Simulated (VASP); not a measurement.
# Ta3W (R-3m) in VASP: notebook

The runs below take Ta3W through single point, relaxation of cell and atoms, with LDA.

Program: VASP 6.6.1. These are calculated values, not measurements. Logs are shortened: lines on timing, memory, paths and dates and some standing lists are left out, and cuts for length are marked.

## Step 1: The structure

Symmetry: R-3m, No. 166, trigonal system. The conventional cell has a = 4.502 Å, b = 4.502 Å, c = 11.362 Å, α = 90.00°, β = 90.00°, γ = 120.00°. Ta (site symmetry 3m) is surrounded by 4 Ta at 2.77 to 2.84 Å and 4 W at 2.77 to 2.84 Å. Ta (site symmetry -3m) is surrounded by 8 Ta at 2.77 to 2.84 Å. W (site symmetry -3m) is surrounded by 8 Ta at 2.77 to 2.84 Å.

The cell comes from a database or a generator and needn't be the stable form of this composition.

## Step 2: Single point, LDA

INCAR reads:

```
  PREC = Accurate
  ENCUT = 520
  EDIFF = 1E-6
  ISMEAR = 1
  SIGMA = 0.1
  LREAL = False
  LASPH = True
  NELM = 100
  ALGO = Normal
  ISIF = 2
  LWAVE = False
  LCHARG = False
  NBANDS = 32
  ISYM = 0
```

KPOINTS reads:

```
Automatic mesh
0
Gamma
  4 4 4
  0.5 0.5 0.5
```

POSCAR reads:

```
Ta3W
1.0
    0.0643059396      3.2478604334      3.2478604334
    3.2478604334      0.0643059396      3.2478604334
    3.2478604334      3.2478604334      0.0643059396
Ta W
3 1
Direct
    0.2499546845      0.2499546845      0.2499546845
    0.7500453155      0.7500453155      0.7500453155
    0.5000000000      0.5000000000      0.5000000000
    0.0000000000      0.0000000000      0.0000000000
```

Potentials or basis: VASP PAW LDA potentials, release 64 (Ta_pv, W_sv).

Started as:

```console
$ cat potpaw_LDA.64/Ta_pv/POTCAR potpaw_LDA.64/W_sv/POTCAR > POTCAR
$ mpirun -np 1 vasp_std > vasp.out
```

OUTCAR:

```text
PREC = Accurate
   ENCUT = 520
   EDIFF = 1E-6
   ISMEAR = 1
   LREAL = False
   LASPH = True
   NELM = 100
   ISIF = 2
   ISYM = 0

 ion  position               nearest neighbor table
   1  0.250  0.250  0.250-   3 2.77   3 2.77   3 2.77   4 2.77   4 2.77   4 2.77   4 2.84   3 2.84
                             2 3.22   2 3.22   2 3.22   2 3.22   2 3.22   2 3.22
   2  0.750  0.750  0.750-   3 2.77   3 2.77   3 2.77   4 2.77   4 2.77   4 2.77   4 2.84   3 2.84
                             1 3.22   1 3.22   1 3.22   1 3.22   1 3.22   1 3.22
   3  0.500  0.500  0.500-   1 2.77   2 2.77   1 2.77   1 2.77   2 2.77   2 2.77   2 2.84   1 2.84
                             4 3.22   4 3.22   4 3.22   4 3.22   4 3.22   4 3.22
   4  0.000  0.000  0.000-   2 2.77   2 2.77   2 2.77   1 2.77   1 2.77   1 2.77   2 2.84   1 2.84
                             3 3.22   3 3.22   3 3.22   3 3.22   3 3.22   3 3.22

IMPORTANT INFORMATION: All symmetrisations will be switched off!
NOSYMM: (Re-)initialisation of all symmetry stuff for point group C_1.

----------------------------------------------------------------------------------------

                                     Primitive cell

  volume of cell :      66.4860

  direct lattice vectors                    reciprocal lattice vectors
     0.064305940  3.247860433  3.247860433    -0.158596735  0.155517568  0.155517568
     3.247860433  0.064305940  3.247860433     0.155517568 -0.158596735  0.155517568
     3.247860433  3.247860433  0.064305940     0.155517568  0.155517568 -0.158596735

  length of vectors
     4.593618404  4.593618404  4.593618404     0.271153743  0.271153743  0.271153743

  position of ions in fractional coordinates (direct lattice)
     0.249954684  0.249954684  0.249954684
     0.750045316  0.750045316  0.750045316
     0.500000000  0.500000000  0.500000000
     0.000000000  0.000000000  0.000000000

  ion indices of the primitive-cell ions
   primitive index   ion index
                 1           1
                 2           2
                 3           3
                 4           4

----------------------------------------------------------------------------------------

 KPOINTS: Automatic mesh

Automatic generation of k-mesh.
 Grid dimensions read from file:
 generate k-points for:    4    4    4

 Generating k-lattice:

  Cartesian coordinates                     Fractional coordinates (reciprocal lattice)
    -0.039649184  0.038879392  0.038879392     0.250000000 -0.000000000 -0.000000000
     0.038879392 -0.039649184  0.038879392    -0.000000000  0.250000000 -0.000000000
     0.038879392  0.038879392 -0.039649184    -0.000000000 -0.000000000  0.250000000

  Length of vectors
     0.067788436  0.067788436  0.067788436

  Shift w.r.t. Gamma in fractional coordinates (k-lattice)
     0.500000000  0.500000000  0.500000000

 Subroutine IBZKPT returns following result:
 ===========================================

 Found     32 irreducible k-points:

 Following reciprocal coordinates:
            Coordinates               Weight
  0.125000  0.125000  0.125000      2.000000
  0.375000  0.125000  0.125000      2.000000
  0.125000  0.375000  0.125000      2.000000
  0.125000  0.125000  0.375000      2.000000
 -0.375000  0.125000  0.125000      2.000000
  0.125000 -0.375000  0.125000      2.000000
[... 16 lines left out ...]
 -0.375000  0.125000 -0.125000      2.000000
  0.375000  0.125000 -0.125000      2.000000
 [... further k-points ...]
   k-points           NKPTS =     32   k-points in BZ     NKDIM =     32   number of bands    NBANDS=     32
   number of dos      NEDOS =    301   number of ions     NIONS =      4
   total plane-waves  NPLWV =  46656
   dimension x,y,z NGX =    36 NGY =   36 NGZ =   36
   dimension x,y,z NGXF=    72 NGYF=   72 NGZF=   72
   ions per type =               3   1
   NGX,Y,Z   is equivalent  to a cutoff of  13.03, 13.03, 13.03 a.u.
   NGXF,Y,Z  is equivalent  to a cutoff of  26.06, 26.06, 26.06 a.u.
 SYSTEM =  unknown system
   PREC   = accura    normal or accurate (medium, high low for compatibility)
   ISTART =      0    job   : 0-new  1-cont  2-samecut
   ICHARG =      2    charge: 1-file 2-atom 10-const
   ISPIN  =      1    spin polarized calculation?
   LNONCOLLINEAR =      F non collinear calculations
   LSORBIT =      F    spin-orbit coupling
   LASPH  =      T    aspherical Exc in radial PAW
   ENCUT  =  520.0 eV  38.22 Ry    6.18 a.u.   8.54  8.54  8.54*2*pi/ulx,y,z
   NELM   =    100;   NELMIN=  2; NELMDL= -5     # of ELM steps
   EDIFF  = 0.1E-05   stopping-criterion for ELM
   LREAL  =      F    real-space projection
   EDIFFG = 0.1E-04   stopping-criterion for IOM
   NSW    =      0    number of steps for IOM
   IBRION =     -1    ionic relax: 0-MD 1-quasi-New 2-CG
   NFREE  =      0    steps in history (QN), initial steepest desc. (CG)
   ISIF   =      2    stress and relaxation
   ISYM   =      0    0-nonsym 1-usesym 2-fastsym
   POTIM  = 0.5000    time-step for ionic-motion
   TEBEG  =    0.0;   TEEND  =   0.0 temperature during run
   PSTRESS=    0.0 pullay stress
   NELECT =      47.0000    total number of electrons
   NUPDOWN=      -1.0000    fix difference up-down
   EMIN   =  10.00;   EMAX   =-10.00  energy-range for DOS
   EFERMI =   0.00;   METHOD = LEGACY
   ISMEAR =     1;   SIGMA  =   0.10  broadening in eV -4-tet -1-fermi 0-gaus
   EFERMI_NEDOS =   21; number of points for ismear=-14 and -15
   IALGO  =     38    algorithm
   IMIX   =      4    mixing-type and parameters
     AMIX     =   0.40;   BMIX     =  1.00
     AMIX_MAG =   1.60;   BMIX_MAG =  1.00
  volume/ion in A,a.u.               =      16.62       112.17
  Fermi-wavevector in a.u.,A,eV,Ry     =   1.458358  2.755896 28.936968  2.126807
  Thomas-Fermi vector in A             =   2.575052
   LORBIT       =      0    0 simple, 1 ext, 2 COOP (PROOUT), +10 PAW based schemes
   GGA     = CA    functional components
   LHFCALC =     F    Hartree Fock is set to
   AEXX    =    0.0000 exact exchange contribution
   IVDW    =     0    specifies the selected vdW correction
   LEPSILON=     F    determine dielectric tensor
   LRPA    =     F    only Hartree local field effects (RPA)
 non-spin polarized calculation
 Methfessel and Paxton  Order N= 1 SIGMA  =   0.10
  energy-cutoff  :      520.00
  volume of cell :       66.49
 maximum number of plane-waves:      1823
 NGX is ok and might be reduce to    36
   NGX = 17   NGY = 17   NGZ = 17

 number of electron      47.0000003 magnetization

 Free energy of the ion-electron system (eV)
  ---------------------------------------------------
  ext. energy  EPLUGINS =         0.00000000
  ---------------------------------------------------
  free energy    TOTEN  =       -52.81787573 eV

  energy without entropy =      -52.82359290  energy(sigma->0) =      -52.81978145

 E-fermi :   6.9583     XC(G=0): -13.2953

 val. band max:        6.8864690938   @ k =  -0.3750   0.3750  -0.1250
 cond. band min:       7.1056321077   @ k =   0.1250   0.1250   0.1250
 fundamental gap:      0.2191630139
 Fermi energy:         6.9582880134

 k-point     1 :       0.1250    0.1250    0.1250
  band No.  band energies     occupation
      1     -65.6282      2.00000
      2     -30.1773      2.00000
      3     -30.1773      2.00000
      4     -30.1547      2.00000
      5     -26.6516      2.00000
      6     -26.6516      2.00000
[... 24 lines left out ...]
     31      12.3362      0.00000
     32      12.3362      0.00000

 k-point     2 :       0.3750    0.1250    0.1250
  band No.  band energies     occupation
      1     -65.6283      2.00000
      2     -30.1832      2.00000
      3     -30.1810      2.00000
      4     -30.1596      2.00000
      5     -26.7098      2.00000
      6     -26.7000      2.00000
[... 24 lines left out ...]
     31      11.3730      0.00000
     32      11.6820      0.00000

 k-point     3 :       0.1250    0.3750    0.1250
  band No.  band energies     occupation
      1     -65.6283      2.00000
      2     -30.1832      2.00000
      3     -30.1810      2.00000
      4     -30.1596      2.00000
      5     -26.7098      2.00000
      6     -26.7000      2.00000
[... 24 lines left out ...]
     31      11.3730      0.00000
     32      11.6820      0.00000

 k-point     4 :       0.1250    0.1250    0.3750
  band No.  band energies     occupation
      1     -65.6283      2.00000
      2     -30.1832      2.00000
      3     -30.1810      2.00000
      4     -30.1596      2.00000
      5     -26.7098      2.00000
      6     -26.7000      2.00000
[... 24 lines left out ...]
     31      11.3730      0.00000
     32      11.6820      0.00000

 k-point     5 :      -0.3750    0.1250    0.1250
  band No.  band energies     occupation
      1     -65.6283      2.00000
      2     -30.1914      2.00000
      3     -30.1756      2.00000
      4     -30.1654      2.00000
      5     -26.7870      2.00000
      6     -26.7081      2.00000
[... 584 lines left out ...]
     31      11.5672      0.00000
     32      11.6661      0.00000

 k-point    22 :       0.1250   -0.1250    0.3750
  band No.  band energies     occupation
      1     -65.6283      2.00000
      2     -30.1895      2.00000
      3     -30.1827      2.00000
      4     -30.1637      2.00000
      5     -26.7866      2.00000
      6     -26.7293      2.00000
[... 24 lines left out ...]
     31      11.5672      0.00000
     32      11.6661      0.00000

 k-point    23 :      -0.3750    0.1250   -0.1250
  band No.  band energies     occupation
      1     -65.6283      2.00000
      2     -30.1895      2.00000
      3     -30.1827      2.00000
      4     -30.1637      2.00000
      5     -26.7866      2.00000
      6     -26.7293      2.00000
[... 24 lines left out ...]
     31      11.5672      0.00000
     32      11.6661      0.00000

 k-point    24 :       0.3750    0.1250   -0.1250
  band No.  band energies     occupation
      1     -65.6283      2.00000
      2     -30.1895      2.00000
      3     -30.1827      2.00000
      4     -30.1637      2.00000
      5     -26.7866      2.00000
      6     -26.7293      2.00000
[... 24 lines left out ...]
     31      11.5672      0.00000
     32      11.6661      0.00000

 [... further k-points ...]
[... 5 lines left out ...]
  --------------------------------------------------------------------------------------
  -------------------------------------------------------------------------------------
  Total        0.5280004      0.5279853      0.5279864     -0.0037445     -0.0037553     -0.0037280
  in kB       12.7237349     12.7233730     12.7233989     -0.0902339     -0.0904954     -0.0898375
  external PRESSURE =      12.7235023 kB  Pullay stress =       0.0000000 kB

 VOLUME and BASIS-vectors are now :
 -----------------------------------------------------------------------------
  energy-cutoff  :      520.00
  volume of cell :       66.49
      direct lattice vectors                 reciprocal lattice vectors
     0.064305940  3.247860433  3.247860433    -0.158596735  0.155517568  0.155517568
     3.247860433  0.064305940  3.247860433     0.155517568 -0.158596735  0.155517568
     3.247860433  3.247860433  0.064305940     0.155517568  0.155517568 -0.158596735

 POSITION                                       TOTAL-FORCE (eV/Angst)
 -----------------------------------------------------------------------------------
      1.63971      1.63971      1.63971         0.007614      0.007616      0.007614
      4.92032      4.92032      4.92032        -0.007626     -0.007625     -0.007623
      3.28001      3.28001      3.28001         0.000003      0.000000      0.000003
      0.00000      0.00000      0.00000         0.000009      0.000009      0.000006
 -----------------------------------------------------------------------------------
    total drift:                               -0.000025     -0.000022     -0.000022

  FREE ENERGIE OF THE ION-ELECTRON SYSTEM (eV)
  ---------------------------------------------------
  free  energy   TOTEN  =       -52.8178757346 eV

  energy  without entropy=      -52.8235928958  energy(sigma->0) =      -52.81978145
```

Wall time 56 s (1 thread of Intel Xeon Platinum 8259CL at 2.50GHz (Skylake/Cascade Lake), shared host); peak memory 0.21 GiB.

Results:

| Item | Value |
| --- | --- |
| Free energy | -52.8179 eV |
| Pressure | 1.3 GPa |
| Largest force | 0.013 eV/Å |
| Band gap on the k mesh | none (metal or under the smearing width) |

Forces in eV/Å, atoms in the order of the input:
```
Ta   0.008  0.008  0.008
Ta  -0.008 -0.008 -0.008
Ta   0.000  0.000  0.000
W    0.000  0.000  0.000
```

Caveat: the k mesh is coarse (spacing up to 0.43 Å⁻¹), so the values aren't converged. Spin-orbit coupling is left out, which matters for the levels of Ta, W.

[end of part 1 of 2]
